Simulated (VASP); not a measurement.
# Born charge of WS2 (Tungstenite) from moved atoms, part 3 of 3

How much charge moves with an atom of WS2 (Tungstenite)? The cell has space group P6_3/mmc. The start is a cell from a database of measured crystal structures.

VASP 6.6.1, plane waves and PAW; the level of theory is named at each step.

Still holding for the runs below: This run has no spin polarisation, although W can carry a moment.

So far. Step 7 (Berry phase, displacement (A) 0): At +0 Å the ionic and electronic dipoles along x are -7.155 and -0.000 e Å.

The database entry behind the starting cell differs from later determinations by our own check (an axis about 1.4 % long against later determinations), so it need not match the best structure at ambient conditions.

### 8. Berry phase, displacement (A) 0.02

This step: PBE, no spin polarisation, displaced atoms; plane waves and PAW (W, S) (VASP 6.6.1).

The next place on the path.

Input file INCAR:

```
SYSTEM = WS2
PREC = Accurate
ENCUT = 400
EDIFF = 1E-08
NELM = 100
ISMEAR = 0
SIGMA = 0.01
LREAL = .FALSE.
ALGO = Normal
GGA = PE
NBANDS = 24
LASPH = .TRUE.
LWAVE = .FALSE.
LCHARG = .FALSE.
KPAR = 2
LCALCPOL = .TRUE.
DIPOL = 0.125 0.125 0.125
```

Input file POSCAR:

```
WS2
1.0
    3.1800000000      0.0000000000      0.0000000000
   -1.5900000000      2.7539607840      0.0000000000
    0.0000000000      0.0000000000     12.5000000000
W S
2 4
Direct
    0.3396226415      0.6666666667      0.2500000000
    0.6666666667      0.3333333333      0.7500000000
    0.3333333333      0.6666666667      0.6260344509
    0.6666666667      0.3333333333      0.1260344509
    0.3333333333      0.6666666667      0.8739655491
    0.6666666667      0.3333333333      0.3739655491
```

Input file KPOINTS:

```
Automatic mesh
0
Gamma
15 15 4
0 0 0
```

Potentials, in the order of the species: W and S (PBE family, release 64).

On the command line:

```console
$ mpirun -np 2 vasp_std
```

The program printed:

```text
[... set-up lines as in an earlier step ...]
 entering main loop
       N       E                     dE             d eps       ncg     rms          rms(c)
DAV:   1     0.161710127873E+03    0.16171E+03   -0.14052E+04 16272   0.108E+03
DAV:   2    -0.378635533118E+02   -0.19957E+03   -0.19219E+03 22640   0.253E+02
DAV:   3    -0.499677954950E+02   -0.12104E+02   -0.12021E+02 21688   0.629E+01
DAV:   4    -0.502251239288E+02   -0.25733E+00   -0.25680E+00 22128   0.102E+01
[...]
DAV:  17    -0.473624838881E+02    0.32280E-07   -0.79392E-08 19736   0.159E-03    0.937E-04
DAV:  18    -0.473624838732E+02    0.14874E-07   -0.46369E-09 13800   0.449E-04    0.178E-04
DAV:  19    -0.473624838707E+02    0.25061E-08   -0.58076E-10 12360   0.162E-04
 p_tot=( -0.717E+01 -0.124E+02 -0.562E+02 )
   1 F= -.47362484E+02 E0= -.47362484E+02  d E =-.904448E-46
```

The job ended after 11 min (2 MPI ranks of AMD EPYC 7R43, shared host; peak memory 1.3 GiB; 21 min of CPU time).

OUTCAR, selected parts (step 8):

```text
  Total        1.2741177      1.2752417      3.5933416     -0.1552476      0.0000000      0.0000000
  in kB       18.6476992     18.6641491     52.5913358     -2.2721688      0.0000000      0.0000000
  external PRESSURE =      29.9677281 kB  Pullay stress =       0.0000000 kB

 POSITION                                       TOTAL-FORCE (eV/Angst)
 -----------------------------------------------------------------------------------
      0.02000      1.83597      3.12500        -0.443131      0.002332      0.000000
      1.59000      0.91799      9.37500         0.000477      0.000004      0.000000
     -0.00000      1.83597      7.82543         0.000607     -0.000010     -0.344387
      1.59000      0.91799      1.57543         0.220720     -0.001157     -0.349726
     -0.00000      1.83597     10.92457         0.000607     -0.000010      0.344387
      1.59000      0.91799      4.67457         0.220720     -0.001157      0.349726
 -----------------------------------------------------------------------------------
    total drift:                                0.000019      0.000007     -0.000000

[... 4 parts as in an earlier step ...]

[... 1 further part left out ...]
[key lines of the parts left out:]
E-fermi :   6.1775
```

At +0.02 Å the ionic and electronic dipoles along x are -7.035 and -0.131 e Å.

### 9. Berry phase, displacement (A) 0.04

The next place on the path.

INCAR is that of step 8.

POSCAR: that of step 8 with these lines changed.

```diff
@@ -8,3 +8,3 @@
 Direct
-    0.3396226415      0.6666666667      0.2500000000
+    0.3459119497      0.6666666667      0.2500000000
     0.6666666667      0.3333333333      0.7500000000
```

KPOINTS is that of step 8.

On the command line:

```console
$ mpirun -np 2 vasp_std
```

The program printed:

```text
[... set-up lines as in an earlier step ...]
 entering main loop
       N       E                     dE             d eps       ncg     rms          rms(c)
DAV:   1     0.161730633778E+03    0.16173E+03   -0.14052E+04 16272   0.108E+03
DAV:   2    -0.378477938366E+02   -0.19958E+03   -0.19219E+03 22616   0.254E+02
DAV:   3    -0.499534067296E+02   -0.12106E+02   -0.12022E+02 21664   0.629E+01
DAV:   4    -0.502120945074E+02   -0.25869E+00   -0.25814E+00 22144   0.102E+01
[...]
DAV:  15    -0.473491958783E+02   -0.23331E-07   -0.32961E-07 20632   0.343E-03    0.193E-03
DAV:  16    -0.473491961030E+02   -0.22470E-06   -0.10538E-07 23600   0.168E-03    0.161E-03
DAV:  17    -0.473491961009E+02    0.21632E-08   -0.64058E-08 19848   0.144E-03
 p_tot=( -0.718E+01 -0.124E+02 -0.562E+02 )
   1 F= -.47349196E+02 E0= -.47349196E+02  d E =-.142538E-28
```

Elapsed: 10 min, on 2 MPI ranks; peak memory 1.4 GiB.

From OUTCAR (step 9):

```text
  Total        1.2937095      1.2981608      3.6421751     -0.3109751      0.0000000      0.0000000
  in kB       18.9344406     18.9995877     53.3060516     -4.5513611      0.0000000      0.0000000
  external PRESSURE =      30.4133599 kB  Pullay stress =       0.0000000 kB

 POSITION                                       TOTAL-FORCE (eV/Angst)
 -----------------------------------------------------------------------------------
      0.04000      1.83597      3.12500        -0.885568      0.009322      0.000000
      1.59000      0.91799      9.37500         0.000966      0.000019      0.000000
     -0.00000      1.83597      7.82543         0.001225     -0.000039     -0.344380
      1.59000      0.91799      1.57543         0.441077     -0.004632     -0.365741
     -0.00000      1.83597     10.92457         0.001225     -0.000039      0.344380
      1.59000      0.91799      4.67457         0.441077     -0.004632      0.365741
 -----------------------------------------------------------------------------------
    total drift:                               -0.000030      0.000009     -0.000000

  FREE ENERGIE OF THE ION-ELECTRON SYSTEM (eV)
  ---------------------------------------------------
  free  energy   TOTEN  =       -47.3491961009 eV

  energy  without entropy=      -47.3491961009  energy(sigma->0) =      -47.34919610

[... 2 parts as in an earlier step ...]

[... 1 further part left out ...]
[key lines of the parts left out:]
E-fermi :   6.1532
```

At +0.04 Å the ionic and electronic dipoles along x are -6.915 and -0.263 e Å.

### 10. Summary

This step: Born charge from Berry-phase polarisation, PBE; plane waves and PAW (VASP 6.6.1).

No new run; the numbers come from the runs before.

Numbers from this step:

| Quantity | Value |
| --- | --- |
| Born charge column from the Berry phase | -0.5744, 0, 0 e |
| force constant | 22.14 eV/Å² |
| Born charge column from linear response | -0.5795, 0, 0 e |

The change of polarisation, branches joined, x by displacement:

| displacement (Å) | change of polarisation, branches joined, x (uC/cm²) |
| --- | --- |
| -0.0400 | 0.337 |
| -0.0200 | 0.168 |
| 0.0000 | 0 |
| 0.0200 | -0.168 |
| 0.0400 | -0.336 |

Table of energy above the lowest point by displacement:

| displacement (Å) | energy above the lowest point (meV) |
| --- | --- |
| -0.0400 | 17.7 |
| -0.0200 | 4.43 |
| 0.0000 | 0 |
| 0.0200 | 4.43 |
| 0.0400 | 17.7 |

### 11. Summary of results

```
Born charge column from the Berry phase : -0.57, 0.00, 0.00 e
Born charge column from linear response : -0.58, 0.00, 0.00 e
force constant                          : 22.1 eV/Å²
```

What this shows: The Berry phase gives W1 a Born charge of -0.574 e along x. Linear response gives -0.580 e against -0.574 e, a difference of 0.005 e. The dipole is defined up to a lattice vector times e, so only its changes along the path are used. The force constant is the slope of the force on the moved atom, with all others held. The atoms were relaxed with other settings, and carry forces of up to 0.34 eV/Å in the first static run, at PBE. Not tabulated here, as repeats of values shown or as unfit to read for their mesh, reference level or band range: gaps (relaxation).

[Lines on the potential files, build, host, timing and source positions are cut from VASP's logs without a mark.]

[Logs are printed without paths, hosts, clocks, repeated set-up lines and the standing remarks that a program may print on its own settings, such as how far it seeks lower states.]

[Hosts, paths, dates, database ids (printed as entryN), source tags and the programs' standing remarks are cut or masked in the printed files.]
